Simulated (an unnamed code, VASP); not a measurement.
# Fe11Si5 (Pm-3m) in two plane-wave programs, part 2 of 2

One calculation is typed for both programs; each brings its own data sets. How far apart do they land? The cell is taken from a series of runs on this material, whose earlier steps may have relaxed, scaled, displaced or heated it; both programs get it as it stands.

VASP 6.6.1 and the unnamed code.

So far: Set-up; the unnamed code: relaxation of cell and atoms, r2SCAN.

### Step 3. VASP: relaxation of cell and atoms, r2SCAN

Level of this step: r2SCAN, spin-polarised from a ferromagnetic start; plane waves and PAW (Fe, Si) (VASP).

The same cell, functional, mesh and smearing now go to VASP, with its own data sets.

Lines of VASP's logs that name or quote its potential files are left out.

Input file INCAR:

```
SYSTEM = Fe11Si5
PREC = Accurate
ENCUT = 660
EDIFF = 1E-07
NELM = 200
ISMEAR = -1
SIGMA = 0.05
LREAL = .FALSE.
ALGO = Normal
METAGGA = R2SCAN
LASPH = .TRUE.
NBANDS = 88
ISPIN = 2
MAGMOM = 1.13 1.13 1.13 2.81 2.81 2.81 1.13 1.13 1.13 1.13 1.13 -0.12 -0.07 -0.07 -0.07 -0.09
LMAXMIX = 4
LORBIT = 11
LWAVE = .FALSE.
LCHARG = .FALSE.
ISIF = 3
IBRION = 2
NSW = 80
EDIFFG = -0.005
GGA_COMPAT = .FALSE.
NELMIN = 4
LMIXTAU = .TRUE.
KPAR = 4
```

Input file POSCAR:

```
Fe11Si5
1.0
    5.5322060000      0.0000000000      0.0000000000
    0.0000000000      5.5322060000      0.0000000000
    0.0000000000      0.0000000000      5.5322060000
Fe Si
11 5
Direct
    0.2528193094      0.7471806906      0.7471806906
    0.7471806906      0.2528193094      0.7471806906
    0.7471806906      0.7471806906      0.7471806906
    0.5000000000      0.0000000000      0.0000000000
    0.0000000000      0.0000000000      0.5000000000
    0.0000000000      0.5000000000      0.0000000000
    0.7471806906      0.7471806906      0.2528193094
    0.7471806906      0.2528193094      0.2528193094
    0.2528193094      0.2528193094      0.7471806906
    0.2528193094      0.7471806906      0.2528193094
    0.2528193094      0.2528193094      0.2528193094
    0.5000000000      0.5000000000      0.5000000000
    0.0000000000      0.5000000000      0.5000000000
    0.5000000000      0.0000000000      0.5000000000
    0.5000000000      0.5000000000      0.0000000000
    0.0000000000      0.0000000000      0.0000000000
```

Input file KPOINTS:

```
Automatic mesh
0
Gamma
7 7 7
0 0 0
```

Potentials, in the order of the species: Fe and Si (PBE family, release 64).

Command:

```bash
mpirun -np 4 vasp_std
```

Numbers of over 12 decimals in the logs are rounded to 6 here.

What it wrote:

```text
[banner, memory and clock lines left out]
running    4 mpi-ranks, on    1 nodes
 distrk:  each k-point on    1 cores,    4 groups
 distr:  one band on    1 cores,    1 groups

 POSCAR found type information on POSCAR FeSi
 POSCAR found :  2 types and      16 ions
|                                                                             |
|               ----> ADVICE to this user running VASP <----                  |
|                                                                             |
|     You enforced a specific xc type in the INCAR file but a different       |
|     [... a line on the potential file left out ...]
|     I HOPE YOU KNOW WHAT YOU ARE DOING!                                     |
|                                                                             |

 LDA part: xc-table for (None), standard interpolation
 POSCAR, INCAR and KPOINTS ok, starting setup
 FFT: planning ... GRIDC
 FFT: planning ... GRID_SOFT
 FFT: planning ... GRID
 WAVECAR not read
 entering main loop
       N       E                     dE             d eps       ncg     rms          rms(c)
DAV:   1     0.100294412499E+04    0.10029E+04   -0.50746E+04  7040   0.184E+03
DAV:   2    -0.963808515213E+02   -0.10993E+04   -0.10266E+04  7040   0.405E+02
DAV:   3    -0.226211701832E+03   -0.12983E+03   -0.10764E+03  7192   0.175E+02
DAV:   4    -0.233421834816E+03   -0.72101E+01   -0.69993E+01  8920   0.429E+01
DAV:   5    -0.233609397419E+03   -0.18756E+00   -0.18728E+00 10304   0.614E+00    0.525E+01
DAV:   6    -0.214934469601E+03    0.18675E+02   -0.18830E+02  8664   0.127E+02    0.414E+01
DAV:   7    -0.204261793039E+03    0.10673E+02   -0.39219E+01  8280   0.668E+01    0.198E+01
DAV:   8    -0.204998729000E+03   -0.73694E+00   -0.51743E+00 10008   0.202E+01    0.117E+01
DAV:   9    -0.205304280104E+03   -0.30555E+00   -0.23081E+00  8696   0.276E+01    0.101E+01
DAV:  10    -0.204654608247E+03    0.64967E+00   -0.85815E-01  8856   0.182E+01    0.198E+00
DAV:  11    -0.204676667639E+03   -0.22059E-01   -0.19631E-01  8392   0.319E+00    0.685E-01
DAV:  12    -0.204678688005E+03   -0.20204E-02   -0.13336E-02  8024   0.758E-01    0.487E-01
DAV:  13    -0.204679353221E+03   -0.66522E-03   -0.17689E-03  9408   0.245E-01    0.289E-01
DAV:  14    -0.204679523247E+03   -0.17003E-03   -0.66874E-04 11600   0.249E-01    0.841E-02
DAV:  15    -0.204679547318E+03   -0.24071E-04   -0.32349E-04  8280   0.141E-01    0.479E-02
DAV:  16    -0.204679562672E+03   -0.15354E-04   -0.24332E-05  8432   0.305E-02    0.229E-02
DAV:  17    -0.204679565417E+03   -0.27446E-05   -0.57334E-06  9968   0.234E-02    0.993E-03
DAV:  18    -0.204679565238E+03    0.17912E-06   -0.14307E-06  9176   0.115E-02    0.539E-03
DAV:  19    -0.204679565123E+03    0.11508E-06   -0.54645E-07  7512   0.849E-03    0.253E-03
DAV:  20    -0.204679565086E+03    0.37083E-07   -0.21000E-07  5160   0.304E-03
   1 F= -.20467957E+03 E0= -.20464081E+03  d E =-.204680E+03  mag=    16.0084
[...]
2 F= -.20467843E+03 E0= -.20463871E+03  d E =0.113142E-02  mag=    16.2309
[...]
3 F= -.20468156E+03 E0= -.20464244E+03  d E =-.199049E-02  mag=    16.1042
[...]
4 F= -.20468156E+03 E0= -.20464243E+03  d E =-.199020E-02  mag=    16.1058
 curvature:  -0.23 expect dE=-0.592E-05 dE for cont linesearch -0.444E-07
 ZBRENT: accuracy reached
 trial: gam= 0.00753 g(F)=  0.259E-04 g(S)=  0.266E-06 ort =-0.421E-04 (trialstep = 0.890E+00)
 search vector abs. value=  0.260E-04
 bond charge predicted
       N       E                     dE             d eps       ncg     rms          rms(c)
DAV:   1    -0.204681555465E+03   -0.20501E-06   -0.40130E-03  7216   0.181E-01    0.248E-02
DAV:   2    -0.204681570638E+03   -0.15173E-04   -0.74179E-05 10288   0.722E-02    0.301E-02
DAV:   3    -0.204681570067E+03    0.57124E-06   -0.16115E-05  8432   0.704E-02    0.195E-02
DAV:   4    -0.204681568653E+03    0.14138E-05   -0.32984E-06  9704   0.267E-02    0.464E-03
DAV:   5    -0.204681568556E+03    0.97403E-07   -0.60644E-07  7512   0.455E-03
   5 F= -.20468157E+03 E0= -.20464244E+03  d E =-.132721E-04  mag=    16.1078
 trial-energy change:   -0.000013  1 .order   -0.000016   -0.000023   -0.000009
 step:   1.4281(harm=  1.4281)  dis= 0.00033  next Energy=  -204.681574 (dE=-0.184E-04)
 reached required accuracy - stopping structural energy minimisation
```

From OUTCAR (step 3):

```text
ion  position               nearest neighbor table
   1  0.253  0.747  0.747-  12 2.37  13 2.39  14 2.39  15 2.39   5 2.40   6 2.40   4 2.40  16 2.42
                            10 2.73   3 2.73   9 2.73  10 2.80   9 2.80   3 2.80
   2  0.747  0.253  0.747-  12 2.37  13 2.39  14 2.39  15 2.39   5 2.40   6 2.40   4 2.40  16 2.42
                             9 2.73   3 2.73   8 2.73   8 2.80   9 2.80   3 2.80
   3  0.747  0.747  0.747-  12 2.37  13 2.39  14 2.39  15 2.39   5 2.40   6 2.40   4 2.40  16 2.42
                             7 2.73   2 2.73   1 2.73   7 2.80   1 2.80   2 2.80
   4  0.500  0.000  0.000-   1 2.40   2 2.40   3 2.40   7 2.40   8 2.40   9 2.40  10 2.40  11 2.40
                            14 2.77  15 2.77  16 2.77  14 2.77  15 2.77  16 2.77
   5  0.000  0.000  0.500-   1 2.40   2 2.40   3 2.40   7 2.40   8 2.40   9 2.40  10 2.40  11 2.40
                            13 2.77  14 2.77  16 2.77  16 2.77  13 2.77  14 2.77
   6  0.000  0.500  0.000-   1 2.40   2 2.40   3 2.40   7 2.40   8 2.40   9 2.40  10 2.40  11 2.40
                            13 2.77  15 2.77  16 2.77  13 2.77  16 2.77  15 2.77
   7  0.747  0.747  0.253-  12 2.37  13 2.39  14 2.39  15 2.39   5 2.40   6 2.40   4 2.40  16 2.42
                            10 2.73   3 2.73   8 2.73   8 2.80  10 2.80   3 2.80
   8  0.747  0.253  0.253-  12 2.37  13 2.39  14 2.39  15 2.39   5 2.40   6 2.40   4 2.40  16 2.42
                            11 2.73   2 2.73   7 2.73  11 2.80   2 2.80   7 2.80
   9  0.253  0.253  0.747-  12 2.37  13 2.39  14 2.39  15 2.39   5 2.40   6 2.40   4 2.40  16 2.42
                            11 2.73   2 2.73   1 2.73  11 2.80   1 2.80   2 2.80
  10  0.253  0.747  0.253-  12 2.37  13 2.39  14 2.39  15 2.39   5 2.40   6 2.40   4 2.40  16 2.42
                            11 2.73   1 2.73   7 2.73  11 2.80   1 2.80   7 2.80
  11  0.253  0.253  0.253-  12 2.37  13 2.39  14 2.39  15 2.39   5 2.40   6 2.40   4 2.40  16 2.42
                            10 2.73   8 2.73   9 2.73   9 2.80  10 2.80   8 2.80
  12  0.500  0.500  0.500-   1 2.37   2 2.37   3 2.37   7 2.37   8 2.37   9 2.37  10 2.37  11 2.37
                            13 2.77  14 2.77  15 2.77  15 2.77  14 2.77  13 2.77
  13  0.000  0.500  0.500-   1 2.39   2 2.39   3 2.39   7 2.39   8 2.39   9 2.39  10 2.39  11 2.39
                             6 2.77   5 2.77  12 2.77   6 2.77   5 2.77  12 2.77
  14  0.500  0.000  0.500-   1 2.39   2 2.39   3 2.39   7 2.39   8 2.39   9 2.39  10 2.39  11 2.39
                             5 2.77   4 2.77  12 2.77   4 2.77  12 2.77   5 2.77
  15  0.500  0.500  0.000-   1 2.39   2 2.39   3 2.39   7 2.39   8 2.39   9 2.39  10 2.39  11 2.39
                             6 2.77   4 2.77  12 2.77  12 2.77   4 2.77   6 2.77
  16  0.000  0.000  0.000-   1 2.42   2 2.42   3 2.42   7 2.42   8 2.42   9 2.42  10 2.42  11 2.42
                             6 2.77   4 2.77   5 2.77   5 2.77   6 2.77   4 2.77

  LATTYP: Found a simple cubic cell.
 ALAT       =     5.5322060000

 Subroutine GETGRP returns: Found 48 space group operations
 (whereof 48 operations were pure point group operations)

The static configuration has the point symmetry O_h .

 Found     20 irreducible k-points:

   k-points           NKPTS =     20   k-points in BZ     NKDIM =     20   number of bands    NBANDS=     88

   dimension x,y,z NGX =    48 NGY =   48 NGZ =   48
   dimension x,y,z NGXF=    96 NGYF=   96 NGZF=   96

   ENCUT  =  660.0 eV  48.51 Ry    6.96 a.u.  11.59 11.59 11.59*2*pi/ulx,y,z

   NELECT =     108.0000    total number of electrons

 k-points in reciprocal lattice and weights: Automatic mesh
   0.00000000  0.00000000  0.00000000       0.003
   0.14285714  0.00000000  0.00000000       0.017
   0.28571429  0.00000000  0.00000000       0.017
   0.42857143  0.00000000  0.00000000       0.017
   0.14285714  0.14285714  0.00000000       0.035
   0.28571429  0.14285714  0.00000000       0.070
   0.42857143  0.14285714  0.00000000       0.070
   0.28571429  0.28571429  0.00000000       0.035
   0.42857143  0.28571429  0.00000000       0.070
[...]
0.42857143  0.42857143  0.28571429       0.070
   0.42857143  0.42857143  0.42857143       0.023

 average (electrostatic) potential at core
       1 -45.0843       2 -45.0843       3 -45.0843       4 -45.7237       5 -45.7237
       6 -45.7237       7 -45.0843       8 -45.0843       9 -45.0843      10 -45.0843
      11 -45.0843      12 -83.6713      13 -83.4646      14 -83.4646      15 -83.4646
      16 -83.4825

 E-fermi :   8.9191

 spin component 1
 k-point     1 :       0.0000    0.0000    0.0000
  band No.  band energies     occupation
    ...
     61       8.6189      0.99754
     62       8.6189      0.99754
     63       8.6189      0.99754
     64       8.6598      0.99444
     65       8.6598      0.99444
     66       9.1695      0.00664
     67       9.1695      0.00664
     68       9.1695      0.00664
     69      11.0937      0.00000
     70      12.8535      0.00000
    ...

 k-point     2 :       0.1429    0.0000    0.0000
  band No.  band energies     occupation
    ...
     61       8.6221      0.99738
     62       8.6234      0.99731
     63       8.6596      0.99446
     64       8.7091      0.98523
     65       8.7091      0.98523
     66       9.1682      0.00681
     67       9.1682      0.00681
     68       9.2274      0.00209
     69      11.2077      0.00000
     70      12.4954      0.00000
    ...

 k-point     3 :       0.2857    0.0000    0.0000
  band No.  band energies     occupation
    ...
     59       8.5631      0.99919
     60       8.6347      0.99663
     61       8.6745      0.99255
     62       8.8490      0.80241
     63       8.8490      0.80240
     64       8.9831      0.21776
     65       8.9831      0.21776
     66       9.1735      0.00614
     67       9.1735      0.00614
     68       9.4739      0.00002
    ...

 k-point     4 :       0.4286    0.0000    0.0000
  band No.  band energies     occupation
    ...
     57       8.4156      0.99996
     58       8.5046      0.99975
     59       8.6016      0.99826
     60       8.6335      0.99670
     61       8.7304      0.97755
     62       8.9856      0.20909
     63       8.9856      0.20906
     64       9.1312      0.01417
     65       9.1312      0.01417
     66       9.7517      0.00000
    ...

 k-point     5 :       0.1429    0.1429    0.0000
  band No.  band energies     occupation
    ...
     61       8.6025      0.99823
     62       8.6238      0.99729
     63       8.7707      0.95114
     64       8.8068      0.90442
     65       8.8237      0.87073
     66       9.1747      0.00599
     67       9.2053      0.00326
     68       9.2735      0.00083
     69      11.2991      0.00000
     70      12.0234      0.00000
    ...

 k-point     6 :       0.2857    0.1429    0.0000
  band No.  band energies     occupation
    ...
     58       8.4640      0.99989
     59       8.5414      0.99948
     60       8.5534      0.99934
     61       8.5981      0.99837
     62       8.8630      0.75448
     63       8.9579      0.31529
     64       9.0726      0.04434
     65       9.0974      0.02752
     66       9.2235      0.00226
     67       9.2571      0.00116
    ...

  Total       -0.0055387     -0.0055387     -0.0055387      0.0000000      0.0000000      0.0000000
  in kB       -0.0521973     -0.0521973     -0.0521973      0.0000000      0.0000000      0.0000000
  external PRESSURE =      -0.0521973 kB  Pullay stress =       0.0000000 kB

  energy-cutoff  :      660.00
  volume of cell :      170.01
      direct lattice vectors                 reciprocal lattice vectors
     5.539741504 -0.000000000 -0.000000000     0.180513838  0.000000000  0.000000000
    -0.000000000  5.539741504  0.000000000     0.000000000  0.180513838  0.000000000
    -0.000000000 -0.000000000  5.539741504     0.000000000 -0.000000000  0.180513838

 POSITION                                       TOTAL-FORCE (eV/Angst)
 -----------------------------------------------------------------------------------
      1.40078      4.13896      4.13896         0.001794     -0.001794     -0.001794
      4.13896      1.40078      4.13896        -0.001794      0.001794     -0.001794
      4.13896      4.13896      4.13896        -0.001794     -0.001794     -0.001794
      2.76987     -0.00000     -0.00000        -0.000000      0.000000      0.000000
     -0.00000     -0.00000      2.76987         0.000000      0.000000      0.000000
     -0.00000      2.76987      0.00000        -0.000000      0.000000      0.000000
      4.13896      4.13896      1.40078        -0.001794     -0.001794      0.001794
      4.13896      1.40078      1.40078        -0.001794      0.001794      0.001794
      1.40078      1.40078      4.13896         0.001794      0.001794     -0.001794
      1.40078      4.13896      1.40078         0.001794     -0.001794      0.001794
      1.40078      1.40078      1.40078         0.001794      0.001794      0.001794
      2.76987      2.76987      2.76987        -0.000000      0.000000      0.000000
     -0.00000      2.76987      2.76987        -0.000000      0.000000      0.000000
      2.76987     -0.00000      2.76987         0.000000      0.000000      0.000000
      2.76987      2.76987      0.00000         0.000000      0.000000      0.000000
      0.00000      0.00000      0.00000        -0.000000      0.000000      0.000000
 -----------------------------------------------------------------------------------
    total drift:                                0.000000      0.000000      0.000000

  FREE ENERGIE OF THE ION-ELECTRON SYSTEM (eV)
  ---------------------------------------------------
  free  energy   TOTEN  =      -204.6815685557 eV

  energy  without entropy=     -204.6033030139  energy(sigma->0) =     -204.64243578

 reached required accuracy - stopping structural energy minimisation

 total charge
# of ion       s       p       d       tot
------------------------------------------
    1        0.459   0.642   6.534   7.635
    2        0.459   0.642   6.534   7.635
    3        0.459   0.642   6.534   7.635
    4        0.490   0.623   6.235   7.349
    5        0.490   0.623   6.235   7.349
    6        0.490   0.623   6.235   7.349
    7        0.459   0.642   6.534   7.635
    8        0.459   0.642   6.534   7.635
    9        0.459   0.642   6.534   7.635
   10        0.459   0.642   6.534   7.635
   11        0.459   0.642   6.534   7.635
   12        0.696   0.913   0.000   1.609
   13        0.696   0.924   0.000   1.620
   14        0.696   0.924   0.000   1.620
   15        0.696   0.924   0.000   1.620
   16        0.703   0.900   0.000   1.603
--------------------------------------------------
tot          8.632  11.590  70.976  91.198

 magnetization (x)
# of ion       s       p       d       tot
------------------------------------------
    1       -0.013  -0.046   1.152   1.093
    2       -0.013  -0.046   1.152   1.093
    3       -0.013  -0.046   1.152   1.093
    4        0.007  -0.033   2.811   2.785
    5        0.007  -0.033   2.811   2.785
    6        0.007  -0.033   2.811   2.785
    7       -0.013  -0.046   1.152   1.093
    8       -0.013  -0.046   1.152   1.093
    9       -0.013  -0.046   1.152   1.093
   10       -0.013  -0.046   1.152   1.093
   11       -0.013  -0.046   1.152   1.093
   12       -0.019  -0.072   0.000  -0.092
   13       -0.002  -0.049   0.000  -0.051
   14       -0.002  -0.049   0.000  -0.051
   15       -0.002  -0.049   0.000  -0.051
   16        0.008  -0.067   0.000  -0.059
--------------------------------------------------
tot         -0.099  -0.752  17.645  16.794

[... 6 further parts left out ...]
```

CONTCAR:

```
Fe11Si5
   1.00000000000000
     5.5397415044718281   -0.0000000000000000   -0.0000000000000000
    -0.0000000000000000    5.5397415044718281    0.0000000000000000
    -0.0000000000000000   -0.0000000000000000    5.5397415044718281
  Fe              Si
    11     5
Direct
     0.2528610240470564    0.7471389759529438    0.7471389759529438
     0.7471389759529438    0.2528610240470564    0.7471389759529438
     0.7471389759529438    0.7471389759529438    0.7471389759529438
     0.5000000000000000    0.0000000000000000    0.0000000000000000
     0.0000000000000000    0.0000000000000000    0.5000000000000000
     0.0000000000000000    0.5000000000000000    0.0000000000000000
     0.7471389759529438    0.7471389759529438    0.2528610240470564
     0.7471389759529438    0.2528610240470564    0.2528610240470564
     0.2528610240470564    0.2528610240470564    0.7471389759529438
     0.2528610240470564    0.7471389759529438    0.2528610240470564
     0.2528610240470564    0.2528610240470564    0.2528610240470564
     0.5000000000000000    0.5000000000000000    0.5000000000000000
     0.0000000000000000    0.5000000000000000    0.5000000000000000
     0.5000000000000000    0.0000000000000000    0.5000000000000000
     0.5000000000000000    0.5000000000000000    0.0000000000000000
     0.0000000000000000    0.0000000000000000    0.0000000000000000
```

The magnetic state follows from one typed start and may not be the lowest. SCAN-type functionals tend to overstate the moments of itinerant magnets. The PAW data sets were made with PBE, which is usual practice but a small mismatch for other functionals. The run keeps the 48 symmetry operations of its start, so it cannot find a distortion of lower symmetry.

### Step 4. Comparison

Known differences besides the potentials themselves: VASP starts from the moments at which the unnamed code ended; VASP keeps PBE cores, the unnamed code makes them for the functional; the data sets hold 196 valence electrons in the unnamed code (on its PAW soft_1 files) and 108 in VASP; the cutoff is 500 eV in the unnamed code and 660 eV in VASP; the unnamed code adds a Pulay correction to the stress that steers its cell, VASP none; site moments are counted in spheres of each program's own size. Total energies have different zeros and are not compared.

The two programs side by side:

```tsv
quantity	unnamed code	VASP	difference
volume (Å³)	169.91	170.01	-0.06 %
edge a after relaxation, in the typed setting (Å)	5.539	5.540	-0.02 %
total moment (μB)	16.02	16.11	-0.08
moment on Fe4 (μB)	2.81	2.79	+0.02
moment on Fe5 (μB)	2.81	2.79	+0.02
moment on Fe6 (μB)	2.81	2.79	+0.02
moment on Fe1 (μB)	1.13	1.09	+0.03
moment on Fe3 (μB)	1.13	1.09	+0.03
moment on Fe2 (μB)	1.13	1.09	+0.03
moment on Fe7 (μB)	1.13	1.09	+0.03
moment on Fe8 (μB)	1.13	1.09	+0.03
```

### Step 5. Outcome

| Item | Value |
| --- | --- |
| difference in volume (relaxation of cell and atoms, r2SCAN) | -0.058 % |

In words: The difference in volume is -0.058 % (relaxation of cell and atoms, r2SCAN), within the 1.2 % picked in this series as the mark of a large difference, as far as the stopping tolerances let one tell. The data sets hold unlike numbers of valence electrons (196 in the unnamed code and 108 in VASP), so part of the differences may come from the potentials. Such differences can come from data sets, numerical settings and the points named under the comparisons, not from the functional's error against experiment.

[Lines on the potential files, build, host, timing and source positions are cut from VASP's logs without a mark.]

[Logs are printed without paths, hosts, clocks, repeated set-up lines and the standing remarks that a program may print on its own settings, such as how far it seeks lower states.]

[Hosts, paths, dates, database ids (printed as entryN), source tags and the programs' standing remarks are cut or masked in the printed files.]

[VASP runs that did not converge can be left out without a line of their own.]
